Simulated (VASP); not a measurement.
# EuMg (Cmmm) in VASP: notebook

Runs on EuMg. Level: PBEsol. Tasks: single point.

Program: VASP 6.6.1. These are calculated values, not measurements. Logs are shortened: lines on timing, memory, paths and dates and some standing lists are left out, and cuts for length are marked.

### Step 1. The cell of the first run

The structure is orthorhombic, space group Cmmm (No. 65). The conventional cell has a = 5.696 Å, b = 5.734 Å, c = 4.041 Å, α = 90.00°, β = 90.00°, γ = 90.00°. Within 4.6 Å of Eu (site symmetry mmm) lie 8 Mg at 3.49 to 3.51 Å and 6 Eu at 4.04 Å. Mg (site symmetry mmm) has 8 Eu at 3.49 to 3.51 Å and 6 Mg at 4.04 Å within 4.6 Å.

### Step 2. Single point, PBEsol, collinear spin, ferromagnetic start

Input file INCAR:

```
  PREC = Accurate
  ENCUT = 520
  EDIFF = 1E-6
  ISMEAR = -1
  SIGMA = 0.1
  LREAL = False
  LASPH = True
  NELM = 150
  ALGO = Normal
  ISIF = 2
  LWAVE = False
  LCHARG = False
  ISPIN = 2
  MAGMOM = 7 0
  LORBIT = 11
  LMAXMIX = 6
  GGA = PS
  NBANDS = 20
```

Input file KPOINTS:

```
Automatic mesh
0
Gamma
  9 9 9
```

Input file POSCAR:

```
EuMg
1.0
    4.0413327600     -0.0134711092      0.0000000000
   -0.0134711092      4.0413327600      0.0000000000
    0.0000000000      0.0000000000      4.0413327600
Eu Mg
1 1
Direct
    0.5000000000      0.5000000000      0.5000000000
    0.0000000000      0.0000000000      0.0000000000
```

Potentials or basis: VASP PAW PBE potentials, release 64 (Eu, Mg).

The run is started by

```
$ cat potpaw_PBE.64/Eu/POTCAR potpaw_PBE.64/Mg/POTCAR > POTCAR
$ mpirun -np 1 vasp_std > vasp.out
```

OUTCAR:

```text
PREC = Accurate
   ENCUT = 520
   EDIFF = 1E-6
   ISMEAR = -1
   LREAL = False
   LASPH = True
   NELM = 150
   ISIF = 2
   ISPIN = 2
   LORBIT = 11
   GGA = PS

 ion  position               nearest neighbor table
   1  0.500  0.500  0.500-   2 3.49   2 3.49   2 3.49   2 3.49   2 3.51   2 3.51   2 3.51   2 3.51

   2  0.000  0.000  0.000-   1 3.49   1 3.49   1 3.49   1 3.49   1 3.51   1 3.51   1 3.51   1 3.51

  LATTYP: Found a base centered orthorhombic cell.
 ALAT       =     5.6962565739
 B/A-ratio  =     1.0066889632
 C/A-ratio  =     0.7094716868

  Lattice vectors:

 A1 = (   4.0413327600,  -0.0134711092,   0.0000000000)
 A2 = (  -0.0134711092,   4.0413327600,   0.0000000000)
 A3 = (   0.0000000000,   0.0000000000,   4.0413327600)

Analysis of symmetry for initial positions (statically):
=====================================================================
 Subroutine PRICEL returns:
 Original cell was already a primitive cell.

 Routine SETGRP: Setting up the symmetry group for a
 base centered orthorhombic supercell.

 Subroutine GETGRP returns: Found  8 space group operations
 (whereof  8 operations were pure point group operations)
 out of a pool of  8 trial point group operations.

The static configuration has the point symmetry D_2h.

Analysis of symmetry for dynamics (positions and initial velocities):
=====================================================================
 Subroutine PRICEL returns:
 Original cell was already a primitive cell.

 Routine SETGRP: Setting up the symmetry group for a
 base centered orthorhombic supercell.

 Subroutine GETGRP returns: Found  8 space group operations
 (whereof  8 operations were pure point group operations)
 out of a pool of  8 trial point group operations.

The dynamic configuration has the point symmetry D_2h.

Analysis of structural, dynamic, and magnetic symmetry:
=====================================================================
 Subroutine PRICEL returns:
 Original cell was already a primitive cell.

 Routine SETGRP: Setting up the symmetry group for a
 base centered orthorhombic supercell.

 Subroutine GETGRP returns: Found  8 space group operations
 (whereof  8 operations were pure point group operations)
 out of a pool of  8 trial point group operations.

The overall configuration has the point symmetry D_2h.

 Subroutine INISYM returns: Found  8 space group operations
 (whereof  8 operations are pure point group operations),
 and found     1 'primitive' translations

----------------------------------------------------------------------------------------

                                     Primitive cell

  volume of cell :      66.0038

  direct lattice vectors                    reciprocal lattice vectors
     4.041332760 -0.013471109  0.000000000     0.247445873  0.000824820  0.000000000
    -0.013471109  4.041332760  0.000000000     0.000824820  0.247445873  0.000000000
     0.000000000  0.000000000  4.041332760     0.000000000  0.000000000  0.247443123

  length of vectors
     4.041355212  4.041355212  4.041332760     0.247447247  0.247447247  0.247443123

  position of ions in fractional coordinates (direct lattice)
     0.500000000  0.500000000  0.500000000
     0.000000000  0.000000000  0.000000000

  ion indices of the primitive-cell ions
   primitive index   ion index
                 1           1
                 2           2

----------------------------------------------------------------------------------------

 KPOINTS: Automatic mesh

Automatic generation of k-mesh.
 Grid dimensions read from file:
 generate k-points for:    9    9    9

 Generating k-lattice:

  Cartesian coordinates                     Fractional coordinates (reciprocal lattice)
     0.027493986  0.000091647  0.000000000     0.111111111  0.000000000  0.000000000
     0.000091647  0.027493986  0.000000000     0.000000000  0.111111111  0.000000000
     0.000000000  0.000000000  0.027493680     0.000000000  0.000000000  0.111111111

  Length of vectors
     0.027494139  0.027494139  0.027493680

  Shift w.r.t. Gamma in fractional coordinates (k-lattice)
     0.000000000  0.000000000  0.000000000

 Subroutine IBZKPT returns following result:
 ===========================================

 Found    125 irreducible k-points:

 Following reciprocal coordinates:
            Coordinates               Weight
  0.000000  0.000000  0.000000      1.000000
  0.111111  0.000000  0.000000      4.000000
  0.222222  0.000000  0.000000      4.000000
  0.333333  0.000000  0.000000      4.000000
  0.444444  0.000000  0.000000      4.000000
  0.111111  0.111111  0.000000      2.000000
[... 16 lines left out ...]
 -0.333333  0.333333  0.000000      2.000000
  0.444444  0.444444  0.000000      2.000000
 [... further k-points ...]
   k-points           NKPTS =    125   k-points in BZ     NKDIM =    125   number of bands    NBANDS=     20
   number of dos      NEDOS =    301   number of ions     NIONS =      2
   total plane-waves  NPLWV =  27000
   dimension x,y,z NGX =    30 NGY =   30 NGZ =   30
   dimension x,y,z NGXF=    60 NGYF=   60 NGZF=   60
   ions per type =               1   1
   NGX,Y,Z   is equivalent  to a cutoff of  12.34, 12.34, 12.34 a.u.
   NGXF,Y,Z  is equivalent  to a cutoff of  24.68, 24.68, 24.68 a.u.
 SYSTEM =  unknown system
   PREC   = accura    normal or accurate (medium, high low for compatibility)
   ISTART =      0    job   : 0-new  1-cont  2-samecut
   ICHARG =      2    charge: 1-file 2-atom 10-const
   ISPIN  =      2    spin polarized calculation?
   LNONCOLLINEAR =      F non collinear calculations
   LSORBIT =      F    spin-orbit coupling
   LASPH  =      T    aspherical Exc in radial PAW
   ENCUT  =  520.0 eV  38.22 Ry    6.18 a.u.   7.51  7.51  7.51*2*pi/ulx,y,z
   NELM   =    150;   NELMIN=  2; NELMDL= -5     # of ELM steps
   EDIFF  = 0.1E-05   stopping-criterion for ELM
   LREAL  =      F    real-space projection
   EDIFFG = 0.1E-04   stopping-criterion for IOM
   NSW    =      0    number of steps for IOM
   IBRION =     -1    ionic relax: 0-MD 1-quasi-New 2-CG
   NFREE  =      0    steps in history (QN), initial steepest desc. (CG)
   ISIF   =      2    stress and relaxation
   ISYM   =      2    0-nonsym 1-usesym 2-fastsym
   POTIM  = 0.5000    time-step for ionic-motion
   TEBEG  =    0.0;   TEEND  =   0.0 temperature during run
   PSTRESS=    0.0 pullay stress
   NELECT =      19.0000    total number of electrons
   NUPDOWN=      -1.0000    fix difference up-down
   EMIN   =  10.00;   EMAX   =-10.00  energy-range for DOS
   EFERMI =   0.00;   METHOD = LEGACY
   ISMEAR =    -1;   SIGMA  =   0.10  broadening in eV -4-tet -1-fermi 0-gaus
   EFERMI_NEDOS =   21; number of points for ismear=-14 and -15
   IALGO  =     38    algorithm
   IMIX   =      4    mixing-type and parameters
     AMIX     =   0.40;   BMIX     =  1.00
     AMIX_MAG =   1.60;   BMIX_MAG =  1.00
  volume/ion in A,a.u.               =      33.00       222.71
  Fermi-wavevector in a.u.,A,eV,Ry     =   1.080944  2.042687 15.897578  1.168439
  Thomas-Fermi vector in A             =   2.216948
   LORBIT       =     11    0 simple, 1 ext, 2 COOP (PROOUT), +10 PAW based schemes
   GGA     = PS    functional components
   LHFCALC =     F    Hartree Fock is set to
   AEXX    =    0.0000 exact exchange contribution
   IVDW    =     0    specifies the selected vdW correction
   LEPSILON=     F    determine dielectric tensor
   LRPA    =     F    only Hartree local field effects (RPA)
 spin polarized calculation
  energy-cutoff  :      520.00
  volume of cell :       66.00
 maximum number of plane-waves:      1801
 NGX is ok and might be reduce to    30
   NGX = 15   NGY = 15   NGZ = 15

 number of electron      18.9999999 magnetization       7.1959892

 Free energy of the ion-electron system (eV)
  ---------------------------------------------------
  ext. energy  EPLUGINS =         0.00000000
  ---------------------------------------------------
  free energy    TOTEN  =       -13.62586561 eV

  energy without entropy =      -13.51535880  energy(sigma->0) =      -13.57061220

 E-fermi :   1.9579     XC(G=0):  -8.7683

 val. band max:        1.9576254515   @ k =   0.0000   0.0000   0.0000
 cond. band min:       1.9579762931   @ k =   0.0000   0.0000   0.0000
 fundamental gap:      0.0003508417
 Fermi energy:         1.9578958314

 spin component 1

 k-point     1 :       0.0000    0.0000    0.0000
  band No.  band energies     occupation
      1     -39.5971      1.00000
      2     -18.2739      1.00000
      3     -18.2724      1.00000
      4     -18.2709      1.00000
      5      -3.2681      1.00000
      6       1.4929      0.99053
[... 12 lines left out ...]
     19       6.1242      0.00000
     20       6.1283      0.00000

 k-point     2 :       0.1111    0.0000    0.0000
  band No.  band energies     occupation
      1     -39.5963      1.00000
      2     -18.2938      1.00000
      3     -18.2706      1.00000
      4     -18.2705      1.00000
      5      -3.1244      1.00000
      6       1.4800      0.99166
[... 12 lines left out ...]
     19       6.8256      0.00000
     20       6.8257      0.00000
[... 465 lines left out ...]
      3     -18.3891      1.00000
      4     -18.2491      1.00000
      5      -1.1317      1.00000
      6       0.9152      0.99997
[... 12 lines left out ...]
     19       6.7527      0.00000
     20       8.9049      0.00000

 k-point    24 :       0.4444    0.4444    0.0000
  band No.  band energies     occupation
      1     -39.5839      1.00000
      2     -18.4229      1.00000
      3     -18.4218      1.00000
      4     -18.2423      1.00000
      5      -0.5344      1.00000
      6       1.1328      0.99974
[... 12 lines left out ...]
     19       7.2543      0.00000
     20       8.0773      0.00000

 [... further k-points ...]

 spin component 2

 k-point     1 :       0.0000    0.0000    0.0000
  band No.  band energies     occupation
      1     -36.5267      1.00000
      2     -16.0016      1.00000
      3     -15.9998      1.00000
      4     -15.9979      1.00000
      5      -2.8928      1.00000
      6       2.6943      0.00063
[... 12 lines left out ...]
     19       7.2110      0.00000
     20       7.2128      0.00000

 k-point     2 :       0.1111    0.0000    0.0000
  band No.  band energies     occupation
      1     -36.5256      1.00000
      2     -16.0279      1.00000
      3     -15.9973      1.00000
      4     -15.9972      1.00000
      5      -2.7456      1.00000
      6       2.6101      0.00147
[... 12 lines left out ...]
     19       7.7442      0.00000
     20       7.7445      0.00000
[... 465 lines left out ...]
      3     -16.1492      1.00000
      4     -15.9684      1.00000
      5      -0.7584      1.00000
      6       1.4984      0.99000
[... 12 lines left out ...]
     19       7.8474      0.00000
     20       9.7250      0.00000

 k-point    24 :       0.4444    0.4444    0.0000
  band No.  band energies     occupation
      1     -36.5093      1.00000
      2     -16.1925      1.00000
      3     -16.1910      1.00000
      4     -15.9593      1.00000
      5      -0.2165      1.00000
      6       1.7921      0.83993
[... 12 lines left out ...]
     19       8.3329      0.00000
     20       8.7675      0.00000

 [... further k-points ...]

------------------------ aborting loop because EDIFF is reached ----------------------------------------

  FORCE on cell =-STRESS in cart. coord.  units (eV):
  Direction    XX          YY          ZZ          XY          YZ          ZX
  --------------------------------------------------------------------------------------
  -------------------------------------------------------------------------------------
  Total       -0.7098612     -0.7098612     -0.7096665      0.0685793      0.0000000      0.0000000
  in kB      -17.2311790    -17.2311790    -17.2264540      1.6646956      0.0000000      0.0000000
  external PRESSURE =     -17.2296040 kB  Pullay stress =       0.0000000 kB

 VOLUME and BASIS-vectors are now :
 -----------------------------------------------------------------------------
  energy-cutoff  :      520.00
  volume of cell :       66.00
      direct lattice vectors                 reciprocal lattice vectors
     4.041332760 -0.013471109  0.000000000     0.247445873  0.000824820  0.000000000
    -0.013471109  4.041332760  0.000000000     0.000824820  0.247445873  0.000000000
     0.000000000  0.000000000  4.041332760     0.000000000  0.000000000  0.247443123

 POSITION                                       TOTAL-FORCE (eV/Angst)
 -----------------------------------------------------------------------------------
      2.01393      2.01393      2.02067         0.000000      0.000000      0.000000
      0.00000      0.00000      0.00000        -0.000000      0.000000      0.000000
 -----------------------------------------------------------------------------------
    total drift:                                0.000000      0.000000      0.000000

  FREE ENERGIE OF THE ION-ELECTRON SYSTEM (eV)
  ---------------------------------------------------
  free  energy   TOTEN  =       -13.6258656072 eV

  energy  without entropy=      -13.5153588009  energy(sigma->0) =      -13.57061220

 total charge

# of ion       s       p       d       f       tot
--------------------------------------------------
    1        2.063   5.692   0.318   6.609  14.682
    2        0.239   0.104   0.006   0.000   0.349
--------------------------------------------------
tot          2.302   5.796   0.324   6.609  15.031

 magnetization (x)

# of ion       s       p       d       f       tot
--------------------------------------------------
    1       -0.002  -0.090   0.107   6.602   6.616
    2       -0.008   0.011   0.002   0.000   0.004
--------------------------------------------------
tot         -0.011  -0.080   0.109   6.602   6.620
```

It took 9.7 min on 1 thread of Intel Xeon 8259CL, shared host; peak memory 0.42 GiB.

Results:

| Quantity | Value |
| --- | --- |
| Free energy | -13.6259 eV |
| Pressure | -1.7 GPa |
| Net moment | 7.20 μB per cell |
| Site moments | Eu +6.62; Mg +0.00 μB |
| Valence electrons inside the program's atomic spheres | Eu 14.68; Mg 0.35 |

Stress tensor (GPa, compression positive):
```
-1.72  0.17  0.00
 0.17 -1.72  0.00
 0.00  0.00 -1.72
```

Levels at points of the mesh, in eV from the Fermi level:
Spin up:
```csv
k point,band 11,band 12,band 13,band 14,band 15,band 16
"(0.00, 0.00, 0.00)",-0.45,-0.42,0.00,0.00,3.74,3.76
```
Spin down:
| k point | band 4 | band 5 | band 6 | band 7 | band 8 | band 9 |
| --- | --- | --- | --- | --- | --- | --- |
| (0.00, 0.00, 0.00) | -17.96 | -4.85 | 0.74 | 0.74 | 3.58 | 3.58 |

Caveat: the PAW data sets were made with another functional, which shifts forces and pressure a little; spin-orbit coupling is left out, which moves the levels of the heavy elements; semilocal functionals describe open f shells poorly, which spoils levels, moments and volumes. The state reached can hang on the start; a lower one may exist.

[end of part 1 of 2]
